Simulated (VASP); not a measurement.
# TePd (P6_3/mmc) in VASP: further runs

The runs below take TePd through vibrations by perturbation theory, with PBEsol.

Program: VASP 6.6.1. These are calculated values, not measurements. Logs are shortened: lines on timing, memory, paths and dates and some standing lists are left out, and cuts for length are marked.

### 1 The cell of the first run

Symmetry: P6_3/mmc, No. 194, hexagonal system. Conventional cell: a = 4.113 Å, b = 4.113 Å, c = 5.563 Å, α = 90.00°, β = 90.00°, γ = 120.00°. Within 3.7 Å of Te (site symmetry -6m2) lie 6 Pd at 2.75 Å and 6 Te at 3.66 Å. Within 3.6 Å of Pd (site symmetry -3m) lie 6 Te at 2.75 Å and 2 Pd at 2.78 Å.

### 2 Vibrations by perturbation theory, PBEsol (20.38 Å³/atom)

The input, INCAR:

```
  ALGO = Normal
  EDIFF = 1E-8
  ENCUT = 520
  GGA = PS
  IBRION = 8
  ISIF = 2
  ISMEAR = -1
  LASPH = T
  LCHARG = F
  LREAL = F
  LWAVE = F
  NELM = 60
  NSW = 1
  PREC = Accurate
  SIGMA = 0.05
```

The input, KPOINTS:

```
k-points
0
Gamma
  8 8 6
```

The input, POSCAR:

```
TePd
1.0
    4.1133897183      0.0000000000      0.0000000000
   -2.0566948591      3.5622999917      0.0000000000
    0.0000000000      0.0000000000      5.5633539991
Te Pd
2 2
Direct
    0.3333333333      0.6666666667      0.2500000000
    0.6666666667      0.3333333333      0.7500000000
    0.0000000000      0.0000000000      0.0000000000
    0.0000000000      0.0000000000      0.5000000000
```

Potentials or basis: VASP PAW PBE potentials, release 64 (Te, Pd).

Run with:

```console
$ cat potpaw_PBE.64/Te/POTCAR potpaw_PBE.64/Pd/POTCAR > POTCAR
$ mpirun -np 1 vasp_std > vasp.out
```

OUTCAR:

```text
EDIFF = 1E-8
   ENCUT = 520
   GGA = PS
   IBRION = 8
   ISIF = 2
   ISMEAR = -1
   LASPH = T
   LREAL = F
   NELM = 60
   NSW = 1
   PREC = Accurate

 ion  position               nearest neighbor table
   1  0.333  0.667  0.250-   3 2.75   4 2.75   3 2.75   4 2.75   3 2.75   4 2.75   2 3.66   2 3.66
                             2 3.66   2 3.66   2 3.66   2 3.66
   2  0.667  0.333  0.750-   3 2.75   4 2.75   3 2.75   4 2.75   3 2.75   4 2.75   1 3.66   1 3.66
                             1 3.66   1 3.66   1 3.66   1 3.66
   3  0.000  0.000  0.000-   1 2.75   2 2.75   1 2.75   2 2.75   2 2.75   1 2.75   4 2.78   4 2.78

   4  0.000  0.000  0.500-   1 2.75   2 2.75   1 2.75   2 2.75   2 2.75   1 2.75   3 2.78   3 2.78

  LATTYP: Found a hexagonal cell.
 ALAT       =     4.1133897183
 C/A-ratio  =     1.3524986398

  Lattice vectors:

 A1 = (   4.1133897183,   0.0000000000,   0.0000000000)
 A2 = (  -2.0566948591,   3.5622999917,   0.0000000000)
 A3 = (   0.0000000000,   0.0000000000,   5.5633539991)

Analysis of symmetry for initial positions (statically):
=====================================================================
 Subroutine PRICEL returns:
 Original cell was already a primitive cell.

 Routine SETGRP: Setting up the symmetry group for a
 hexagonal supercell.

 Subroutine GETGRP returns: Found 24 space group operations
 (whereof 12 operations were pure point group operations)
 out of a pool of 24 trial point group operations.

The static configuration has the point symmetry D_3d.
 The point group associated with its full space group is D_6h.

Analysis of symmetry for dynamics (positions and initial velocities):
=====================================================================
 Subroutine PRICEL returns:
 Original cell was already a primitive cell.

 Routine SETGRP: Setting up the symmetry group for a
 hexagonal supercell.

[... 752 lines left out ...]
  energy  without entropy=      -20.4754873681  energy(sigma->0) =      -20.48375063

[... ionic steps 2 to 9 ...]

--------------------------------------- Ionic step       10  -------------------------------------------

------------------------ aborting loop because EDIFF is reached ----------------------------------------

[... ionic steps 11 to 11 ...]

--------------------------------------- Ionic step       12  -------------------------------------------

 Free energy of the ion-electron system (eV)
  ---------------------------------------------------
  ---------------------------------------------------
  free energy    TOTEN  =        -0.26757913 eV

  energy without entropy =       -0.26757913

------------------------ aborting loop because EDIFF is reached ----------------------------------------

 INTERNAL STRAIN TENSOR  FOR ION    3  DIRECTION 3   (eV/Angst):
 -----------------------------------------------------------------------------
     0.00787  0.00000  0.00000
     0.00000  0.00787  0.00000
     0.00000 -0.00000  0.00760

 INTERNAL STRAIN TENSOR FOR ION    4 for displacements in x,y,z  (eV/Angst):
          X           Y           Z          XY          YZ          ZX
  --------------------------------------------------------------------------------
  x     0.00000     0.00000     0.00000     0.00000     0.00000     0.00000
  y     0.00000     0.00000     0.00000     0.00000     0.00000     0.00000
  z     0.00000     0.00000     0.00000     0.00000     0.00000     0.00000

 SECOND DERIVATIVES (NOT SYMMETRIZED)
 ------------------------------------
               1X          1Y          1Z          2X          2Y          2Z          3X          3Y          3Z          4X          4Y          4Z
  1X    -5.545205   -0.000000    0.000000    0.858111    0.000000    0.000000    2.343547    0.000000    0.000000    2.343547    0.000000   -0.000000
  1Y    -0.000000   -5.545205    0.000000    0.000000    0.858111    0.000000    0.000000    2.343547   -0.000000    0.000000    2.343547    0.000000
  1Z     0.000000   -0.000000   -6.515884    0.000000    0.000000    3.094642    0.000000    0.000000    1.710621   -0.000000    0.000000    1.710621
  2X     0.858111    0.000000    0.000000   -5.545205   -0.000000    0.000000    2.343547    0.000000    0.000000    2.343547    0.000000   -0.000000
  2Y     0.000000    0.858111    0.000000   -0.000000   -5.545205    0.000000    0.000000    2.343547   -0.000000    0.000000    2.343547    0.000000
  2Z     0.000000    0.000000    3.094642    0.000000   -0.000000   -6.515884    0.000000    0.000000    1.710621   -0.000000    0.000000    1.710621
  3X     2.341306    0.000000    0.000000    2.341306    0.000000    0.000000   -3.897135   -0.000000    0.000000   -0.785478   -0.000000    0.000000
  3Y     0.000000    2.341306    0.000000    0.000000    2.341306    0.000000   -0.000000   -3.897135    0.000000   -0.000000   -0.785478    0.000000
  3Z     0.000000   -0.000000    1.707090    0.000000   -0.000000    1.707090    0.000000   -0.000000   -9.203954    0.000000   -0.000000    5.789775
  4X     2.341306    0.000000    0.000000    2.341306    0.000000    0.000000   -0.785478   -0.000000    0.000000   -3.897135   -0.000000    0.000000
  4Y     0.000000    2.341306    0.000000    0.000000    2.341306    0.000000   -0.000000   -0.785478    0.000000   -0.000000   -3.897135    0.000000
  4Z     0.000000    0.000000    1.707090    0.000000    0.000000    1.707090   -0.000000    0.000000    5.789775    0.000000    0.000000   -9.203954

 Eigenvectors and eigenvalues of the dynamical matrix
 ----------------------------------------------------

   1 f  =    5.868052 THz    36.870057 2PiTHz  195.737138 cm-1    24.268301 meV
             X         Y         Z           dx          dy          dz
     -0.000000  2.374867  1.390838     0.000000   -0.000000    0.000000
      2.056695  1.187433  4.172515     0.000000   -0.000000    0.000000
      0.000000  0.000000  0.000000    -0.000000    0.000000    0.707107
      0.000000  0.000000  2.781677    -0.000000    0.000000   -0.707107
[... 71 lines left out ...]
  12 f/i=    0.001952 THz     0.012268 2PiTHz    0.065127 cm-1     0.008075 meV
             X         Y         Z           dx          dy          dz
     -0.000000  2.374867  1.390838     0.000000    0.000000   -0.521891
      2.056695  1.187433  4.172515     0.000000    0.000000   -0.521891
      0.000000  0.000000  0.000000     0.000000    0.000000   -0.477106
      0.000000  0.000000  2.781677     0.000000    0.000000   -0.477106

--------------------------------------------------------------------------------------------------------

 ELASTIC MODULI CONTR FROM IONIC RELAXATION (kBar)
 Direction    XX          YY          ZZ          XY          YZ          ZX
 --------------------------------------------------------------------------------
 XX         -90.6791     90.6791     -0.0000     -0.0000     -0.0000      0.0000
 YY          90.6791    -90.6791      0.0000     -0.0000      0.0000      0.0000
 ZZ          -0.0000      0.0000     -0.0000     -0.0000      0.0000      0.0000
 XY          -0.0000     -0.0000     -0.0000    -90.6791     -0.0000      0.0000
 YZ          -0.0000      0.0000      0.0000     -0.0000     -0.0000      0.0000
 ZX           0.0000      0.0000      0.0000      0.0000      0.0000      0.0000
 --------------------------------------------------------------------------------
```

OSZICAR:

```text
N       E                     dE             d eps       ncg     rms          rms(c)
DAV:   1     0.179257157706E+03    0.17926E+03   -0.14206E+04  1600   0.142E+03
DAV:   2    -0.117312173516E+02   -0.19099E+03   -0.18137E+03  1784   0.279E+02
[... 76 lines left out ...]
RMM:   9    -0.267579526267E+00    0.44804E-05   -0.44352E-08  3233   0.287E-04    0.680E-05
RMM:  10    -0.267579200513E+00    0.32575E-06   -0.10462E-07  3316   0.986E-05    0.267E-05
RMM:  11    -0.267579127580E+00    0.72933E-07   -0.27171E-07  3321   0.338E-05    0.148E-05
RMM:  12    -0.267579088363E+00    0.39217E-07   -0.36279E-08  3272   0.133E-05    0.556E-06
RMM:  13    -0.267579116934E+00   -0.28571E-07   -0.13323E-08  3179   0.610E-06    0.282E-06
RMM:  14    -0.267579126195E+00   -0.92611E-08   -0.83563E-09  2507   0.285E-06    0.794E-07
 Linear response finished
```

stdout:

```text
POSCAR found type information on POSCAR TePd
 POSCAR found :  2 types and       4 ions
 scaLAPACK will be used
 -----------------------------------------------------------------------------
|                                                                             |
|                                                                             |
|     You enforced a specific xc type in the INCAR file but a different       |
|     I HOPE YOU KNOW WHAT YOU ARE DOING!                                     |
|                                                                             |
 -----------------------------------------------------------------------------

 LDA part: xc-table for (Slater+PW92), standard interpolation
 POSCAR, INCAR and KPOINTS ok, starting setup
 FFT: planning ... GRIDC
 FFT: planning ... GRID_SOFT
 FFT: planning ... GRID
 WAVECAR not read
 entering main loop
 Linear response reoptimize wavefunctions to high precision
 Linear response DOF=           4
 Linear response progress:
 first order change of Fermi-energy  -0.18472E-04
 force on displaced ion       1 direction 1 :  -5.545   0.002   0.000
 Linear response progress:
 first order change of Fermi-energy   0.93041E-04
 force on displaced ion       1 direction 3 :  -0.000  -0.000  -6.516
 Linear response progress:
 first order change of Fermi-energy   0.89324E-04
 force on displaced ion       3 direction 1 :  -3.897   0.000   0.000
 Linear response progress:
 first order change of Fermi-energy  -0.62353E-04
 force on displaced ion       3 direction 3 :   0.000   0.000  -9.204
 Linear response finished
```

It took 5.8 min on 1 thread of Intel Xeon 6975P-C (Granite Rapids), shared host; peak memory 0.58 GiB.

What came out:

```
Highest phonon frequency at Γ, LO-TO splitting left out : 196 cm⁻¹
```

Phonon frequencies in cm⁻¹ (negative: imaginary):
```
              q point                              frequencies
(0.000, 0.000, 0.000)  0 0 0 89 89 117 117 127 143 148 148 196
```

Caveat: the cell stands under pressure or tension, which shifts response properties; the PAW data sets were made with another functional, which shifts forces and pressure a little; spin-orbit coupling is left out, which moves the levels of the heavy elements.

### 3 Vibrations by perturbation theory, PBEsol

This run uses another cell than the first one, of 21.01 Å³/atom.

The input, INCAR:

```
SYSTEM = TePd
PREC = Accurate
ENCUT = 520
EDIFF = 1E-8
ISMEAR = -1
SIGMA = 0.05
LREAL = .FALSE.
LASPH = .TRUE.
NELM = 80
ALGO = Normal
ISIF = 2
LWAVE = .FALSE.
LCHARG = .FALSE.
GGA = PS
IBRION = 8
NSW = 1
```

The input, KPOINTS:

```
Automatic mesh
0
G
  8 8 6
  0 0 0
```

The input, POSCAR:

```
TePd
1.0
    4.1553659819      0.0000000000      0.0000000000
   -2.0776829910      3.5986525024      0.0000000000
    0.0000000000      0.0000000000      5.6201268386
Te Pd
2 2
Direct
    0.3333333333      0.6666666667      0.2500000000
    0.6666666667      0.3333333333      0.7500000000
    0.0000000000      0.0000000000      0.0000000000
    0.0000000000      0.0000000000      0.5000000000
```

Potentials or basis: VASP PAW PBE potentials, release 64 (Te, Pd).

Run with:

```console
$ cat potpaw_PBE.64/Te/POTCAR potpaw_PBE.64/Pd/POTCAR > POTCAR
$ mpirun -np 1 vasp_std > vasp.out
```

OUTCAR:

```text
SYSTEM = TePd
   PREC = Accurate
   ENCUT = 520
   EDIFF = 1E-8
   ISMEAR = -1
   LREAL = .FALSE.
   LASPH = .TRUE.
   NELM = 80
   ISIF = 2
   GGA = PS
   IBRION = 8
   NSW = 1

 ion  position               nearest neighbor table
   1  0.333  0.667  0.250-   3 2.78   4 2.78   3 2.78   4 2.78   3 2.78   4 2.78
   2  0.667  0.333  0.750-   3 2.78   4 2.78   3 2.78   4 2.78   3 2.78   4 2.78
   3  0.000  0.000  0.000-   1 2.78   2 2.78   2 2.78   1 2.78   2 2.78   1 2.78   4 2.81   4 2.81

   4  0.000  0.000  0.500-   1 2.78   2 2.78   2 2.78   1 2.78   2 2.78   1 2.78   3 2.81   3 2.81

  LATTYP: Found a hexagonal cell.
 ALAT       =     4.1553659819
 C/A-ratio  =     1.3524986399

  Lattice vectors:

 A1 = (   4.1553659819,   0.0000000000,   0.0000000000)
 A2 = (  -2.0776829910,   3.5986525024,   0.0000000000)
 A3 = (   0.0000000000,   0.0000000000,   5.6201268386)

Analysis of symmetry for initial positions (statically):
=====================================================================
 Subroutine PRICEL returns:
 Original cell was already a primitive cell.

 Routine SETGRP: Setting up the symmetry group for a
 hexagonal supercell.

 Subroutine GETGRP returns: Found 24 space group operations
[... 780 lines left out ...]
  ---------------------------------------------------
  free energy    TOTEN  =        -0.26759327 eV

  energy without entropy =       -0.26759327

------------------------ aborting loop because EDIFF is reached ----------------------------------------

 INTERNAL STRAIN TENSOR  FOR ION    3  DIRECTION 3   (eV/Angst):
 -----------------------------------------------------------------------------
     0.01001 -0.00000 -0.00000
    -0.00000  0.01001 -0.00000
    -0.00000  0.00000  0.00949

 INTERNAL STRAIN TENSOR FOR ION    4 for displacements in x,y,z  (eV/Angst):
          X           Y           Z          XY          YZ          ZX
  --------------------------------------------------------------------------------
  x     0.00000     0.00000     0.00000     0.00000     0.00000     0.00000
  y     0.00000     0.00000     0.00000     0.00000     0.00000     0.00000
  z     0.00000     0.00000     0.00000     0.00000     0.00000     0.00000

 SECOND DERIVATIVES (NOT SYMMETRIZED)
 ------------------------------------
               1X          1Y          1Z          2X          2Y          2Z          3X          3Y          3Z          4X          4Y          4Z
  1X    -4.602980    0.000000    0.000000    0.724278   -0.000000    0.000000    1.939351   -0.000000    0.000000    1.939351   -0.000000    0.000000
  1Y     0.000000   -4.602980    0.000000   -0.000000    0.724278    0.000000   -0.000000    1.939351   -0.000000   -0.000000    1.939351    0.000000
  1Z     0.000000   -0.000000   -5.692959    0.000000    0.000000    2.730900   -0.000000   -0.000000    1.481030    0.000000    0.000000    1.481030
  2X     0.724278   -0.000000    0.000000   -4.602980    0.000000    0.000000    1.939351   -0.000000    0.000000    1.939351   -0.000000    0.000000
  2Y    -0.000000    0.724278    0.000000    0.000000   -4.602980    0.000000   -0.000000    1.939351   -0.000000   -0.000000    1.939351    0.000000
  2Z     0.000000    0.000000    2.730900    0.000000   -0.000000   -5.692959   -0.000000   -0.000000    1.481030    0.000000    0.000000    1.481030
  3X     1.936352   -0.000000    0.000000    1.936352   -0.000000    0.000000   -3.221224    0.000000    0.000000   -0.651480    0.000000    0.000000
  3Y    -0.000000    1.936352    0.000000   -0.000000    1.936352    0.000000    0.000000   -3.221224    0.000000    0.000000   -0.651480    0.000000
  3Z     0.000000   -0.000000    1.477710    0.000000   -0.000000    1.477710    0.000000   -0.000000   -7.941518   -0.000000    0.000000    4.986098
  4X     1.936352   -0.000000    0.000000    1.936352   -0.000000    0.000000   -0.651480    0.000000    0.000000   -3.221224    0.000000    0.000000
  4Y    -0.000000    1.936352    0.000000   -0.000000    1.936352    0.000000    0.000000   -0.651480    0.000000    0.000000   -3.221224    0.000000
  4Z     0.000000    0.000000    1.477710    0.000000    0.000000    1.477710   -0.000000    0.000000    4.986098   -0.000000    0.000000   -7.941518

 Eigenvectors and eigenvalues of the dynamical matrix
 ----------------------------------------------------

   1 f  =    5.448768 THz    34.235619 2PiTHz  181.751336 cm-1    22.534283 meV
             X         Y         Z           dx          dy          dz
     -0.000000  2.399102  1.405032    -0.000000    0.000000   -0.000000
      2.077683  1.199551  4.215095    -0.000000    0.000000   -0.000000
      0.000000  0.000000  0.000000     0.000000   -0.000000   -0.707107
      0.000000  0.000000  2.810063     0.000000   -0.000000    0.707107
[... 71 lines left out ...]
  12 f/i=    0.001972 THz     0.012393 2PiTHz    0.065795 cm-1     0.008158 meV
             X         Y         Z           dx          dy          dz
     -0.000000  2.399102  1.405032     0.000000    0.000000   -0.521870
      2.077683  1.199551  4.215095     0.000000    0.000000   -0.521870
      0.000000  0.000000  0.000000     0.000000    0.000000   -0.477129
      0.000000  0.000000  2.810063     0.000000    0.000000   -0.477129

--------------------------------------------------------------------------------------------------------

 ELASTIC MODULI CONTR FROM IONIC RELAXATION (kBar)
 Direction    XX          YY          ZZ          XY          YZ          ZX
 --------------------------------------------------------------------------------
 XX         -50.6549     50.6549     -0.0000      0.0000     -0.0000      0.0000
 YY          50.6549    -50.6549      0.0000      0.0000      0.0000      0.0000
 ZZ          -0.0000      0.0000     -0.0000      0.0000      0.0000      0.0000
 XY           0.0000      0.0000      0.0000    -50.6549      0.0000      0.0000
 YZ          -0.0000      0.0000      0.0000      0.0000     -0.0000      0.0000
 ZX           0.0000      0.0000      0.0000      0.0000      0.0000      0.0000
 --------------------------------------------------------------------------------
```

stdout:

```text
POSCAR found type information on POSCAR TePd
 POSCAR found :  2 types and       4 ions
 scaLAPACK will be used
 -----------------------------------------------------------------------------
|                                                                             |
|                                                                             |
|     You enforced a specific xc type in the INCAR file but a different       |
|     I HOPE YOU KNOW WHAT YOU ARE DOING!                                     |
|                                                                             |
 -----------------------------------------------------------------------------

 LDA part: xc-table for (Slater+PW92), standard interpolation
 POSCAR, INCAR and KPOINTS ok, starting setup
 FFT: planning ... GRIDC
 FFT: planning ... GRID_SOFT
 FFT: planning ... GRID
 WAVECAR not read
 entering main loop
 Linear response reoptimize wavefunctions to high precision
 Linear response DOF=           4
 Linear response progress:
 first order change of Fermi-energy  -0.19539E-04
 force on displaced ion       1 direction 1 :  -4.603   0.002   0.000
 Linear response progress:
 first order change of Fermi-energy   0.75517E-04
 force on displaced ion       1 direction 3 :   0.000   0.000  -5.693
 Linear response progress:
 first order change of Fermi-energy   0.89409E-04
 force on displaced ion       3 direction 1 :  -3.221   0.000   0.000
 Linear response progress:
 first order change of Fermi-energy  -0.66758E-04
 force on displaced ion       3 direction 3 :  -0.000   0.000  -7.942
 Linear response finished
```

Run time: 6 min. Hardware: 1 thread of Intel Xeon 6975P-C (Granite Rapids), shared host; peak memory 0.59 GiB.

Results:

```yaml
Highest_phonon_frequency_at_Γ_LO-TO_splitting_left_out: 182 cm⁻¹
```

Phonon frequencies in cm⁻¹ (negative: imaginary):
| q point | frequencies |
| --- | --- |
| (0.000, 0.000, 0.000) | 0 0 0 81 81 107 107 118 134 135 135 182 |

Caveat: the PAW data sets were made with another functional, which shifts forces and pressure a little; spin-orbit coupling is left out, which moves the levels of the heavy elements.
